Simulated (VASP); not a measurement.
# YTe (I4/mmm) in VASP: a series of runs

Runs on YTe. Level: PBEsol. Tasks: single point.

Everything below comes from runs of VASP 6.6.1. Logs are shortened: lines on timing, memory, paths and dates and some standing lists are left out, and cuts for length are marked.

## (1) The cell of the first run

It takes space group I4/mmm (No. 139, tetragonal). Conventional cell: a = 4.245 Å, b = 4.245 Å, c = 6.095 Å, α = 90.00°, β = 90.00°, γ = 90.00°. Within 4.0 Å of Y (site symmetry 4/mmm) lie 6 Te at 3.00 to 3.05 Å. Within 4.0 Å of Te (site symmetry 4/mmm) lie 6 Y at 3.00 to 3.05 Å.

## (2) Single point, PBEsol (strain -0.015 along x and y, +0.000 along z)

Input file INCAR:

```
ALGO = Normal
EDIFF = 1E-7
ENCUT = 520
GGA = PS
ISIF = 2
ISMEAR = 0
LASPH = True
LCHARG = False
LREAL = False
LWAVE = False
NBANDS = 16
NELM = 100
PREC = Accurate
SIGMA = 0.15
```

Input file KPOINTS:

```
k-points
0
Gamma
  14 14 14
```

Input file POSCAR:

```
YTe
1.0
    0.0000000000      3.0017875000      3.0475000000
    3.0017875000      0.0000000000      3.0475000000
    3.0017875000      3.0017875000      0.0000000000
Y Te
1 1
Direct
    0.0000000000      0.0000000000      0.0000000000
    0.5000000000      0.5000000000      0.5000000000
```

Potentials or basis: VASP PAW PBE potentials, release 64 (Y_sv, Te).

On the command line:

```sh
$ cat potpaw_PBE.64/Y_sv/POTCAR potpaw_PBE.64/Te/POTCAR > POTCAR
$ mpirun -np 1 vasp_std > vasp.out
```

OUTCAR:

```text
EDIFF = 1E-7
   ENCUT = 520
   GGA = PS
   ISIF = 2
   ISMEAR = 0
   LASPH = True
   LREAL = False
   NELM = 100
   PREC = Accurate

 ion  position               nearest neighbor table
   1  0.000  0.000  0.000-   2 3.00   2 3.00   2 3.00   2 3.00   2 3.05   2 3.05
   2  0.500  0.500  0.500-   1 3.00   1 3.00   1 3.00   1 3.00   1 3.05   1 3.05

  LATTYP: Found a body centered tetragonal cell.
 ALAT       =     4.2451685939
 C/A-ratio  =     1.4357498095

  Lattice vectors:

 A1 = (  -3.0017875000,   0.0000000000,   3.0475000000)
 A2 = (   3.0017875000,   0.0000000000,   3.0475000000)
 A3 = (   0.0000000000,   3.0017875000,  -3.0475000000)

Analysis of symmetry for initial positions (statically):
=====================================================================
 Subroutine PRICEL returns:
 Original cell was already a primitive cell.

 Routine SETGRP: Setting up the symmetry group for a
 body centered tetragonal supercell.

 Subroutine GETGRP returns: Found 16 space group operations
 (whereof 16 operations were pure point group operations)
 out of a pool of 16 trial point group operations.

The static configuration has the point symmetry D_4h.

Analysis of symmetry for dynamics (positions and initial velocities):
=====================================================================
 Subroutine PRICEL returns:
 Original cell was already a primitive cell.

 Routine SETGRP: Setting up the symmetry group for a
 body centered tetragonal supercell.

 Subroutine GETGRP returns: Found 16 space group operations
 (whereof 16 operations were pure point group operations)
 out of a pool of 16 trial point group operations.

The dynamic configuration has the point symmetry D_4h.

 Subroutine INISYM returns: Found 16 space group operations
 (whereof 16 operations are pure point group operations),
 and found     1 'primitive' translations

----------------------------------------------------------------------------------------

                                     Primitive cell

  volume of cell :      54.9204

  direct lattice vectors                    reciprocal lattice vectors
     0.000000000  3.001787500  3.047500000    -0.166567420  0.166567420  0.164068909
     3.001787500  0.000000000  3.047500000     0.166567420 -0.166567420  0.164068909
     3.001787500  3.001787500  0.000000000     0.166567420  0.166567420 -0.164068909

  length of vectors
     4.277614340  4.277614340  4.245168594     0.287067967  0.287067967  0.287067967

  position of ions in fractional coordinates (direct lattice)
     0.000000000  0.000000000  0.000000000
     0.500000000  0.500000000  0.500000000

  ion indices of the primitive-cell ions
   primitive index   ion index
                 1           1
                 2           2

----------------------------------------------------------------------------------------

 KPOINTS: k-points

Automatic generation of k-mesh.
 Grid dimensions read from file:
 generate k-points for:   14   14   14

 Generating k-lattice:

  Cartesian coordinates                     Fractional coordinates (reciprocal lattice)
    -0.011897673  0.011897673  0.011719208     0.071428571  0.000000000  0.000000000
     0.011897673 -0.011897673  0.011719208     0.000000000  0.071428571  0.000000000
     0.011897673  0.011897673 -0.011719208     0.000000000  0.000000000  0.071428571

  Length of vectors
     0.020504855  0.020504855  0.020504855

  Shift w.r.t. Gamma in fractional coordinates (k-lattice)
     0.000000000  0.000000000  0.000000000

 Subroutine IBZKPT returns following result:
 ===========================================

 Found    244 irreducible k-points:

 Following reciprocal coordinates:
            Coordinates               Weight
  0.000000  0.000000  0.000000      1.000000
  0.071429 -0.000000  0.000000      8.000000
  0.142857 -0.000000  0.000000      8.000000
  0.214286 -0.000000  0.000000      8.000000
  0.285714 -0.000000  0.000000      8.000000
  0.357143  0.000000  0.000000      8.000000
[... 16 lines left out ...]
  0.214286  0.142857  0.000000      8.000000
  0.285714  0.142857  0.000000      8.000000
 [... further k-points ...]
   k-points           NKPTS =    244   k-points in BZ     NKDIM =    244   number of bands    NBANDS=     16
   number of dos      NEDOS =    301   number of ions     NIONS =      2
   total plane-waves  NPLWV =  32768
   dimension x,y,z NGX =    32 NGY =   32 NGZ =   32
   dimension x,y,z NGXF=    64 NGYF=   64 NGZF=   64
   ions per type =               1   1
   NGX,Y,Z   is equivalent  to a cutoff of  12.44, 12.44, 12.53 a.u.
   NGXF,Y,Z  is equivalent  to a cutoff of  24.87, 24.87, 25.06 a.u.
 SYSTEM =  unknown system
   PREC   = accura    normal or accurate (medium, high low for compatibility)
   ISTART =      0    job   : 0-new  1-cont  2-samecut
   ICHARG =      2    charge: 1-file 2-atom 10-const
   ISPIN  =      1    spin polarized calculation?
   LNONCOLLINEAR =      F non collinear calculations
   LSORBIT =      F    spin-orbit coupling
   LASPH  =      T    aspherical Exc in radial PAW
   ENCUT  =  520.0 eV  38.22 Ry    6.18 a.u.   7.95  7.95  7.89*2*pi/ulx,y,z
   NELM   =    100;   NELMIN=  2; NELMDL= -5     # of ELM steps
   EDIFF  = 0.1E-06   stopping-criterion for ELM
   LREAL  =      F    real-space projection
   EDIFFG = 0.1E-05   stopping-criterion for IOM
   NSW    =      0    number of steps for IOM
   IBRION =     -1    ionic relax: 0-MD 1-quasi-New 2-CG
   NFREE  =      0    steps in history (QN), initial steepest desc. (CG)
   ISIF   =      2    stress and relaxation
   ISYM   =      2    0-nonsym 1-usesym 2-fastsym
   POTIM  = 0.5000    time-step for ionic-motion
   TEBEG  =    0.0;   TEEND  =   0.0 temperature during run
   PSTRESS=    0.0 pullay stress
   NELECT =      17.0000    total number of electrons
   NUPDOWN=      -1.0000    fix difference up-down
   EMIN   =  10.00;   EMAX   =-10.00  energy-range for DOS
   EFERMI =   0.00;   METHOD = LEGACY
   ISMEAR =     0;   SIGMA  =   0.15  broadening in eV -4-tet -1-fermi 0-gaus
   EFERMI_NEDOS =   21; number of points for ismear=-14 and -15
   IALGO  =     38    algorithm
   IMIX   =      4    mixing-type and parameters
     AMIX     =   0.40;   BMIX     =  1.00
     AMIX_MAG =   1.60;   BMIX_MAG =  1.00
  volume/ion in A,a.u.               =      27.46       185.31
  Fermi-wavevector in a.u.,A,eV,Ry     =   1.107422  2.092725 16.685970  1.226384
  Thomas-Fermi vector in A             =   2.243936
   LORBIT       =      0    0 simple, 1 ext, 2 COOP (PROOUT), +10 PAW based schemes
   GGA     = PS    functional components
   LHFCALC =     F    Hartree Fock is set to
   AEXX    =    0.0000 exact exchange contribution
   IVDW    =     0    specifies the selected vdW correction
   LEPSILON=     F    determine dielectric tensor
   LRPA    =     F    only Hartree local field effects (RPA)
 non-spin polarized calculation
 Gauss-broadening in eV      SIGMA  =   0.15
  energy-cutoff  :      520.00
  volume of cell :       54.92
 maximum number of plane-waves:      1498
   NGX = 15   NGY = 15   NGZ = 15

 number of electron      17.0000001 magnetization

 Free energy of the ion-electron system (eV)
  ---------------------------------------------------
  ext. energy  EPLUGINS =         0.00000000
  ---------------------------------------------------
  free energy    TOTEN  =       -13.08472807 eV

  energy without entropy =      -13.07107740  energy(sigma->0) =      -13.07790273

 E-fermi :   7.1331     XC(G=0): -10.1729

 val. band max:        7.1308295802   @ k =   0.5000   0.1429   0.2857
 cond. band min:       7.1384383088   @ k =   0.3571   0.1429   0.0714
 fundamental gap:      0.0076087286
 Fermi energy:         7.1330954843

 k-point     1 :       0.0000    0.0000    0.0000
  band No.  band energies     occupation
      1     -36.4411      2.00000
      2     -16.4718      2.00000
      3     -16.4718      2.00000
      4     -16.4687      2.00000
      5      -6.2305      2.00000
      6       4.9727      2.00000
[... 8 lines left out ...]
     15      12.3398      0.00000
     16      17.6524      0.00000

 k-point     2 :       0.0714   -0.0000    0.0000
  band No.  band energies     occupation
      1     -36.4407      2.00000
      2     -16.4796      2.00000
      3     -16.4720      2.00000
      4     -16.4699      2.00000
      5      -6.1802      2.00000
      6       4.5629      2.00000
[... 8 lines left out ...]
     15      12.5305      0.00000
     16      16.6412      0.00000

 k-point     3 :       0.1429   -0.0000    0.0000
  band No.  band energies     occupation
      1     -36.4396      2.00000
      2     -16.5033      2.00000
      3     -16.4725      2.00000
      4     -16.4713      2.00000
      5      -6.0349      2.00000
      6       3.7015      2.00000
[... 8 lines left out ...]
     15      13.0196      0.00000
     16      15.5624      0.00000

 k-point     4 :       0.2143   -0.0000    0.0000
  band No.  band energies     occupation
      1     -36.4380      2.00000
      2     -16.5373      2.00000
      3     -16.4733      2.00000
      4     -16.4731      2.00000
      5      -5.8123      2.00000
      6       2.7861      2.00000
[... 8 lines left out ...]
     15      13.4036      0.00000
     16      15.0556      0.00000
[... 324 lines left out ...]
 k-point    22 :       0.1429    0.1429    0.0000
  band No.  band energies     occupation
      1     -36.4392      2.00000
      2     -16.4952      2.00000
      3     -16.4806      2.00000
      4     -16.4806      2.00000
      5      -5.9998      2.00000
      6       3.2593      2.00000
[... 8 lines left out ...]
     15      13.2423      0.00000
     16      15.1501      0.00000

 k-point    23 :       0.2143    0.1429    0.0000
  band No.  band energies     occupation
      1     -36.4379      2.00000
      2     -16.5167      2.00000
      3     -16.4843      2.00000
      4     -16.4815      2.00000
      5      -5.8595      2.00000
      6       2.7486      2.00000
[... 8 lines left out ...]
     15      13.6837      0.00000
     16      14.1655      0.00000

 k-point    24 :       0.2857    0.1429    0.0000
  band No.  band energies     occupation
      1     -36.4364      2.00000
      2     -16.5472      2.00000
      3     -16.4868      2.00000
      4     -16.4827      2.00000
      5      -5.6594      2.00000
      6       2.2243      2.00000
[... 8 lines left out ...]
     15      13.3968      0.00000
     16      14.1658      0.00000

 [... further k-points ...]

------------------------ aborting loop because EDIFF is reached ----------------------------------------

  FORCE on cell =-STRESS in cart. coord.  units (eV):
  Direction    XX          YY          ZZ          XY          YZ          ZX
  --------------------------------------------------------------------------------------
  -------------------------------------------------------------------------------------
  Total        0.9069700      0.9069700     -0.0104988      0.0000000     -0.0000000      0.0000000
  in kB       26.4587862     26.4587862     -0.3062790      0.0000000     -0.0000000      0.0000000
  external PRESSURE =      17.5370978 kB  Pullay stress =       0.0000000 kB

 VOLUME and BASIS-vectors are now :
 -----------------------------------------------------------------------------
  energy-cutoff  :      520.00
  volume of cell :       54.92
      direct lattice vectors                 reciprocal lattice vectors
     0.000000000  3.001787500  3.047500000    -0.166567420  0.166567420  0.164068909
     3.001787500  0.000000000  3.047500000     0.166567420 -0.166567420  0.164068909
     3.001787500  3.001787500  0.000000000     0.166567420  0.166567420 -0.164068909

 POSITION                                       TOTAL-FORCE (eV/Angst)
 -----------------------------------------------------------------------------------
      0.00000      0.00000      0.00000        -0.000000     -0.000000      0.000000
      3.00179      3.00179      3.04750         0.000000      0.000000     -0.000000
 -----------------------------------------------------------------------------------
    total drift:                                0.000000     -0.000000     -0.000000

  FREE ENERGIE OF THE ION-ELECTRON SYSTEM (eV)
  ---------------------------------------------------
  free  energy   TOTEN  =       -13.0847280702 eV

  energy  without entropy=      -13.0710773973  energy(sigma->0) =      -13.07790273
```

Run time: 93 s. Hardware: 1 thread of Intel Xeon Platinum 8488C (Sapphire Rapids), shared host; peak memory 0.38 GiB.

What came out:

| Property | Result |
| --- | --- |
| Free energy | -13.0847 eV |
| Pressure | 1.8 GPa |
| Band gap on the k mesh | zero (an odd number of electrons rules out a gap without spin polarisation) |

Levels at points of the mesh, in eV from the Fermi level:
| k point | band 7 | band 8 | band 9 | band 10 | band 11 | band 12 |
| --- | --- | --- | --- | --- | --- | --- |
| (0.00, 0.00, 0.00) | -2.13 | -2.13 | -0.37 | -0.26 | -0.26 | 0.31 |
| (0.50, 0.00, 0.00) | -4.22 | -4.21 | 1.61 | 1.83 | 1.87 | 2.01 |
| (0.50, 0.50, 0.00) | -3.27 | -3.27 | -2.02 | 1.30 | 1.62 | 2.68 |
| (0.50, 0.00, 0.50) | -3.35 | -3.33 | -2.02 | 1.32 | 1.60 | 2.63 |

Caveat: the cell differs from its parent crystal (strain -0.015 along x and y, +0.000 along z); the PAW data sets were made with another functional, which shifts forces and pressure a little; spin-orbit coupling is left out, which moves the levels of the heavy elements.

## (3) Single point, PBEsol (strain +0.000 along x and y, -0.015 along z)

Input file INCAR:

```
SYSTEM = YTe
ALGO     = Normal         ! electronic algorithm
EDIFF    = 1E-7           ! SCF threshold, eV
ENCUT    = 520            ! plane-wave cutoff, eV
GGA      = PS             ! functional
ISIF     = 2              ! what is computed and relaxed
ISMEAR   = 0              ! smearing method
LASPH    = .TRUE.         ! aspherical terms in the spheres
LCHARG   = .FALSE.        ! write CHGCAR
LREAL    = .FALSE.        ! projectors in reciprocal space
LWAVE    = .FALSE.        ! write WAVECAR
NBANDS   = 16             ! bands
NELM     = 80             ! most SCF steps
PREC     = Accurate       ! precision mode
SIGMA    = 0.15           ! smearing width, eV
```

Input file KPOINTS:

```
k-points
0
G
  14 14 14
  0 0 0
```

Input file POSCAR:

```
YTe
1.0
    0.0000000000      3.0475000000      3.0017875000
    3.0475000000      0.0000000000      3.0017875000
    3.0475000000      3.0475000000      0.0000000000
Y Te
1 1
Direct
    0.0000000000      0.0000000000      0.0000000000
    0.5000000000      0.5000000000      0.5000000000
```

Potentials or basis: VASP PAW PBE potentials, release 64 (Y_sv, Te).

On the command line:

```sh
$ cat potpaw_PBE.64/Y_sv/POTCAR potpaw_PBE.64/Te/POTCAR > POTCAR
$ mpirun -np 1 vasp_std > vasp.out
```

Run time: 1.8 min. Hardware: 1 thread of Intel Xeon Platinum 8488C (Sapphire Rapids), shared host; peak memory 0.38 GiB.

Results (log left out):

| Item | Value |
| --- | --- |
| Free energy | -13.0909 eV |
| Pressure | 0.7 GPa |
| Band gap on the k mesh | zero (an odd number of electrons rules out a gap without spin polarisation) |

Stress tensor (GPa, compression positive):
```
-0.21  0.00  0.00
 0.00 -0.21  0.00
 0.00  0.00  2.40
```

Levels at points of the mesh, in eV from the Fermi level:
```csv
k point,band 6,band 7,band 8,band 9,band 10,band 11,band 12,band 13
"(0.00, 0.00, 0.00)",-2.17,-2.17,-2.14,-0.32,-0.32,-0.21,0.32,0.37
"(0.50, 0.00, 0.00)",-6.42,-4.19,-4.18,1.58,1.79,1.83,1.97,4.52
"(0.50, 0.50, 0.00)",-5.11,-3.37,-3.37,-1.98,1.32,1.51,2.61,2.61
"(0.50, 0.00, 0.50)",-5.18,-3.30,-3.29,-1.98,1.27,1.55,2.59,2.65
```

Caveat: the cell differs from its parent crystal (strain +0.000 along x and y, -0.015 along z); the PAW data sets were made with another functional, which shifts forces and pressure a little; spin-orbit coupling is left out, which moves the levels of the heavy elements.
